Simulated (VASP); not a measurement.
# ZrAu (P1) in VASP: single point with PBEsol

Aim: the single point of ZrAu with PBEsol.

Everything below comes from runs of VASP 6.6.1. Logs are shortened: lines on timing, memory, paths and dates and some standing lists are left out, and cuts for length are marked.

### Step 1. The cell of the first run

The typed cell holds 2 atoms: a = 3.166 Å, b = 3.166 Å, c = 3.918 Å, α = 90.00°, β = 90.00°, γ = 90.00°.

### Step 2. Single point, PBEsol (one atom moved)

INCAR

```
ALGO = Normal
EDIFF = 1E-6
ENCUT = 500
GGA = PS
GGA_COMPAT = False
ISIF = 2
ISMEAR = 0
LASPH = True
LCHARG = False
LREAL = False
LWAVE = False
NBANDS = 18
NELM = 120
PREC = Accurate
SIGMA = 0.1
```

KPOINTS

```
k-points
0
Gamma
  12 12 10
```

POSCAR

```
ZrAu
1.0
    3.1656557200      0.0000000000      0.0000000000
    0.0000000000      3.1656557200      0.0000000000
    0.0000000000      0.0000000000      3.9175442800
Zr Au
1 1
Direct
    0.0000000000      0.0000000000      0.0000000000
    0.6042122167      0.4965725900      0.5454289696
```

Potentials or basis: VASP PAW PBE potentials, release 64 (Zr_sv, Au).

The run is started by

```bash
cat potpaw_PBE.64/Zr_sv/POTCAR potpaw_PBE.64/Au/POTCAR > POTCAR
mpirun -np 1 vasp_std > vasp.out
```

OUTCAR:

```text
EDIFF = 1E-6
   ENCUT = 500
   GGA = PS
   ISIF = 2
   ISMEAR = 0
   LASPH = True
   LREAL = False
   NELM = 120
   PREC = Accurate

 ion  position               nearest neighbor table
   1  0.000  0.000  0.000-   2 2.69   2 2.70   2 2.93   2 2.95   2 3.05   2 3.06   2 3.27   2 3.28

   2  0.604  0.497  0.545-   1 2.69   1 2.70   1 2.93   1 2.95   1 3.05   1 3.06   1 3.27   1 3.28

  LATTYP: Found a simple tetragonal cell.
 ALAT       =     3.1656557200
 C/A-ratio  =     1.2375143182

  Lattice vectors:

 A1 = (   3.1656557200,   0.0000000000,   0.0000000000)
 A2 = (   0.0000000000,   3.1656557200,   0.0000000000)
 A3 = (   0.0000000000,   0.0000000000,   3.9175442800)

Analysis of symmetry for initial positions (statically):
=====================================================================
 Subroutine PRICEL returns:
 Original cell was already a primitive cell.

 Routine SETGRP: Setting up the symmetry group for a
 simple tetragonal supercell.

 Subroutine GETGRP returns: Found  1 space group operations
 (whereof  1 operations were pure point group operations)
 out of a pool of 16 trial point group operations.

The static configuration has the point symmetry C_1 .

Analysis of symmetry for dynamics (positions and initial velocities):
=====================================================================
 Subroutine PRICEL returns:
 Original cell was already a primitive cell.

 Routine SETGRP: Setting up the symmetry group for a
 simple tetragonal supercell.

 Subroutine GETGRP returns: Found  1 space group operations
 (whereof  1 operations were pure point group operations)
 out of a pool of 16 trial point group operations.

The dynamic configuration has the point symmetry C_1 .

 Subroutine INISYM returns: Found  1 space group operations
 (whereof  1 operations are pure point group operations),
 and found     1 'primitive' translations

----------------------------------------------------------------------------------------

                                     Primitive cell

  volume of cell :      39.2592

  direct lattice vectors                    reciprocal lattice vectors
     3.165655720  0.000000000  0.000000000     0.315890321  0.000000000  0.000000000
     0.000000000  3.165655720  0.000000000     0.000000000  0.315890321  0.000000000
     0.000000000  0.000000000  3.917544280     0.000000000  0.000000000  0.255261952

  length of vectors
     3.165655720  3.165655720  3.917544280     0.315890321  0.315890321  0.255261952

  position of ions in fractional coordinates (direct lattice)
     0.000000000  0.000000000  0.000000000
     0.604212217  0.496572590  0.545428970

  ion indices of the primitive-cell ions
   primitive index   ion index
                 1           1
                 2           2

----------------------------------------------------------------------------------------

 KPOINTS: k-points

Automatic generation of k-mesh.
 Grid dimensions read from file:
 generate k-points for:   12   12   10

 Generating k-lattice:

  Cartesian coordinates                     Fractional coordinates (reciprocal lattice)
     0.026324193  0.000000000  0.000000000     0.083333333  0.000000000  0.000000000
     0.000000000  0.026324193  0.000000000     0.000000000  0.083333333  0.000000000
     0.000000000  0.000000000  0.025526195     0.000000000  0.000000000  0.100000000

  Length of vectors
     0.026324193  0.026324193  0.025526195

  Shift w.r.t. Gamma in fractional coordinates (k-lattice)
     0.000000000  0.000000000  0.000000000

 Subroutine IBZKPT returns following result:
 ===========================================

 Found    724 irreducible k-points:

 Following reciprocal coordinates:
            Coordinates               Weight
  0.000000  0.000000  0.000000      1.000000
  0.083333  0.000000  0.000000      2.000000
  0.000000  0.083333  0.000000      2.000000
  0.166667  0.000000  0.000000      2.000000
  0.000000  0.166667  0.000000      2.000000
  0.250000  0.000000  0.000000      2.000000
[... 16 lines left out ...]
  0.083333  0.250000  0.000000      2.000000
  0.333333  0.083333  0.000000      2.000000
 [... further k-points ...]
   k-points           NKPTS =    724   k-points in BZ     NKDIM =    724   number of bands    NBANDS=     18
   number of dos      NEDOS =    301   number of ions     NIONS =      2
   total plane-waves  NPLWV =  17280
   dimension x,y,z NGX =    24 NGY =   24 NGZ =   30
   dimension x,y,z NGXF=    48 NGYF=   48 NGZF=   60
   ions per type =               1   1
   NGX,Y,Z   is equivalent  to a cutoff of  12.60, 12.60, 12.73 a.u.
   NGXF,Y,Z  is equivalent  to a cutoff of  25.21, 25.21, 25.46 a.u.
 SYSTEM =  unknown system
   PREC   = accura    normal or accurate (medium, high low for compatibility)
   ISTART =      0    job   : 0-new  1-cont  2-samecut
   ICHARG =      2    charge: 1-file 2-atom 10-const
   ISPIN  =      1    spin polarized calculation?
   LNONCOLLINEAR =      F non collinear calculations
   LSORBIT =      F    spin-orbit coupling
   LASPH  =      T    aspherical Exc in radial PAW
   ENCUT  =  500.0 eV  36.75 Ry    6.06 a.u.   5.77  5.77  7.14*2*pi/ulx,y,z
   NELM   =    120;   NELMIN=  2; NELMDL= -5     # of ELM steps
   EDIFF  = 0.1E-05   stopping-criterion for ELM
   LREAL  =      F    real-space projection
   EDIFFG = 0.1E-04   stopping-criterion for IOM
   NSW    =      0    number of steps for IOM
   IBRION =     -1    ionic relax: 0-MD 1-quasi-New 2-CG
   NFREE  =      0    steps in history (QN), initial steepest desc. (CG)
   ISIF   =      2    stress and relaxation
   ISYM   =      2    0-nonsym 1-usesym 2-fastsym
   POTIM  = 0.5000    time-step for ionic-motion
   TEBEG  =    0.0;   TEEND  =   0.0 temperature during run
   PSTRESS=    0.0 pullay stress
   NELECT =      23.0000    total number of electrons
   NUPDOWN=      -1.0000    fix difference up-down
   EMIN   =  10.00;   EMAX   =-10.00  energy-range for DOS
   EFERMI =   0.00;   METHOD = LEGACY
   ISMEAR =     0;   SIGMA  =   0.10  broadening in eV -4-tet -1-fermi 0-gaus
   EFERMI_NEDOS =   21; number of points for ismear=-14 and -15
   IALGO  =     38    algorithm
   IMIX   =      4    mixing-type and parameters
     AMIX     =   0.40;   BMIX     =  1.00
     AMIX_MAG =   1.60;   BMIX_MAG =  1.00
  volume/ion in A,a.u.               =      19.63       132.47
  Fermi-wavevector in a.u.,A,eV,Ry     =   1.369842  2.588625 25.530870  1.876466
  Thomas-Fermi vector in A             =   2.495681
   LORBIT       =      0    0 simple, 1 ext, 2 COOP (PROOUT), +10 PAW based schemes
   GGA     = PS    functional components
   LHFCALC =     F    Hartree Fock is set to
   AEXX    =    0.0000 exact exchange contribution
   IVDW    =     0    specifies the selected vdW correction
   LEPSILON=     F    determine dielectric tensor
   LRPA    =     F    only Hartree local field effects (RPA)
 non-spin polarized calculation
 Gauss-broadening in eV      SIGMA  =   0.10
  energy-cutoff  :      500.00
  volume of cell :       39.26
 maximum number of plane-waves:      1032
   NGX = 11   NGY = 11   NGZ = 15

 number of electron      23.0000002 magnetization

 Free energy of the ion-electron system (eV)
  ---------------------------------------------------
  ext. energy  EPLUGINS =         0.00000000
  ---------------------------------------------------
  free energy    TOTEN  =       -13.80828880 eV

  energy without entropy =      -13.79677063  energy(sigma->0) =      -13.80252971

 E-fermi :   9.6406     XC(G=0): -12.0369

 val. band max:        9.6393573519   @ k =   0.0833   0.3333  -0.1000
 cond. band min:       9.6413037140   @ k =  -0.3333   0.1667  -0.1000
 fundamental gap:      0.0019463621
 Fermi energy:         9.6405786360

 k-point     1 :       0.0000    0.0000    0.0000
  band No.  band energies     occupation
      1     -39.3627      2.00000
      2     -17.4863      2.00000
      3     -17.1295      2.00000
      4     -17.0881      2.00000
      5       1.4226      2.00000
      6       3.2846      2.00000
[... 10 lines left out ...]
     17      17.8759      0.00000
     18      18.6965      0.00000

 k-point     2 :       0.0833    0.0000    0.0000
  band No.  band energies     occupation
      1     -39.3590      2.00000
      2     -17.4828      2.00000
      3     -17.1301      2.00000
      4     -17.1260      2.00000
      5       1.5634      2.00000
      6       3.3218      2.00000
[... 10 lines left out ...]
     17      17.6766      0.00000
     18      18.3019      0.00000

 k-point     3 :       0.0000    0.0833    0.0000
  band No.  band energies     occupation
      1     -39.3589      2.00000
      2     -17.4828      2.00000
      3     -17.1725      2.00000
      4     -17.0845      2.00000
      5       1.5682      2.00000
      6       3.3808      2.00000
[... 10 lines left out ...]
     17      17.0666      0.00000
     18      18.9788      0.00000

 k-point     4 :       0.1667    0.0000    0.0000
  band No.  band energies     occupation
      1     -39.3488      2.00000
      2     -17.4738      2.00000
      3     -17.2423      2.00000
      4     -17.1171      2.00000
      5       1.9650      2.00000
      6       3.4295      2.00000
[... 10 lines left out ...]
     17      16.1693      0.00000
     18      19.3375      0.00000

 k-point     5 :       0.0000    0.1667    0.0000
  band No.  band energies     occupation
      1     -39.3485      2.00000
      2     -17.4734      2.00000
      3     -17.2881      2.00000
      4     -17.0746      2.00000
      5       1.9861      2.00000
      6       3.6138      2.00000
[... 10 lines left out ...]
     17      16.0654      0.00000
     18      19.6545      0.00000

 k-point     6 :       0.2500    0.0000    0.0000
  band No.  band energies     occupation
      1     -39.3348      2.00000
      2     -17.4676      2.00000
      3     -17.3860      2.00000
      4     -17.1046      2.00000
      5       2.5511      2.00000
      6       3.6019      2.00000
[... 10 lines left out ...]
     17      17.0313      0.00000
     18      20.4150      0.00000

 k-point     7 :       0.0000    0.2500    0.0000
  band No.  band energies     occupation
      1     -39.3343      2.00000
      2     -17.4608      2.00000
      3     -17.4422      2.00000
      4     -17.0610      2.00000
      5       2.6067      2.00000
      6       3.7761      2.00000
[... 10 lines left out ...]
     17      17.3833      0.00000
     18      20.1377      0.00000

 k-point     8 :       0.3333    0.0000    0.0000
  band No.  band energies     occupation
      1     -39.3208      2.00000
      2     -17.5528      2.00000
      3     -17.4347      2.00000
      4     -17.0921      2.00000
      5       3.1322      2.00000
      6       3.8471      2.00000
[... 10 lines left out ...]
     17      18.3427      0.00000
     18      19.8956      0.00000
[... 229 lines left out ...]
     17      16.3716      0.00000
     18      18.6668      0.00000

 k-point    20 :       0.2500    0.0833    0.0000
  band No.  band energies     occupation
      1     -39.3311      2.00000
      2     -17.4637      2.00000
      3     -17.3811      2.00000
      4     -17.1457      2.00000
      5       2.6803      2.00000
      6       3.6717      2.00000
[... 10 lines left out ...]
     17      17.2999      0.00000
     18      19.4169      0.00000

 k-point    21 :      -0.0833    0.2500    0.0000
  band No.  band energies     occupation
      1     -39.3307      2.00000
      2     -17.4570      2.00000
      3     -17.4373      2.00000
      4     -17.1011      2.00000
      5       2.7295      2.00000
      6       3.8299      2.00000
[... 10 lines left out ...]
     17      17.5910      0.00000
     18      19.3491      0.00000

 k-point    22 :      -0.2500    0.0833    0.0000
  band No.  band energies     occupation
      1     -39.3311      2.00000
      2     -17.4637      2.00000
      3     -17.3811      2.00000
      4     -17.1457      2.00000
      5       2.6806      2.00000
      6       3.6726      2.00000
[... 10 lines left out ...]
     17      17.3068      0.00000
     18      19.4119      0.00000

 k-point    23 :       0.0833    0.2500    0.0000
  band No.  band energies     occupation
      1     -39.3307      2.00000
      2     -17.4569      2.00000
      3     -17.4375      2.00000
      4     -17.1012      2.00000
      5       2.7292      2.00000
      6       3.8290      2.00000
[... 10 lines left out ...]
     17      17.5851      0.00000
     18      19.3519      0.00000

 k-point    24 :       0.3333    0.0833    0.0000
  band No.  band energies     occupation
      1     -39.3172      2.00000
      2     -17.5472      2.00000
      3     -17.4304      2.00000
      4     -17.1325      2.00000
      5       3.2557      2.00000
      6       3.8736      2.00000
[... 10 lines left out ...]
     17      18.5233      0.00000
     18      19.7199      0.00000

 [... further k-points ...]

------------------------ aborting loop because EDIFF is reached ----------------------------------------

  FORCE on cell =-STRESS in cart. coord.  units (eV):
  Direction    XX          YY          ZZ          XY          YZ          ZX
  --------------------------------------------------------------------------------------
  -------------------------------------------------------------------------------------
  Total        0.1516262      0.3947705      0.4691146     -0.0344344     -0.0413299      0.9583107
  in kB        6.1879050     16.1106856     19.1446881     -1.4052769     -1.6866849     39.1089032
  external PRESSURE =      13.8144262 kB  Pullay stress =       0.0000000 kB

 VOLUME and BASIS-vectors are now :
 -----------------------------------------------------------------------------
  energy-cutoff  :      500.00
  volume of cell :       39.26
      direct lattice vectors                 reciprocal lattice vectors
     3.165655720  0.000000000  0.000000000     0.315890321  0.000000000  0.000000000
     0.000000000  3.165655720  0.000000000     0.000000000  0.315890321  0.000000000
     0.000000000  0.000000000  3.917544280     0.000000000  0.000000000  0.255261952

 POSITION                                       TOTAL-FORCE (eV/Angst)
 -----------------------------------------------------------------------------------
      0.00000      0.00000      0.00000         1.126464     -0.044261      1.018596
      1.91273      1.57198      2.13674        -1.126464      0.044261     -1.018596
 -----------------------------------------------------------------------------------
    total drift:                                0.000093      0.000009      0.000054

  FREE ENERGIE OF THE ION-ELECTRON SYSTEM (eV)
  ---------------------------------------------------
  free  energy   TOTEN  =       -13.8082888003 eV

  energy  without entropy=      -13.7967706275  energy(sigma->0) =      -13.80252971
```

Run time: 6.7 min. Hardware: 1 thread of Intel Xeon 8259CL, shared host; peak memory 0.58 GiB.

Results:

| Quantity | Value |
| --- | --- |
| Free energy | -13.8083 eV |
| Pressure | 1.4 GPa |
| Largest force | 1.519 eV/Å |
| Band gap on the k mesh | zero (an odd number of electrons rules out a gap without spin polarisation) |

Forces on the atoms (eV/Å):
```
Zr   1.126 -0.044  1.019
Au  -1.126  0.044 -1.019
```

Caveat: the cell differs from its parent crystal (one atom moved); the PAW data sets were made with another functional, which shifts forces and pressure a little; spin-orbit coupling is left out, which moves the levels of the heavy elements.
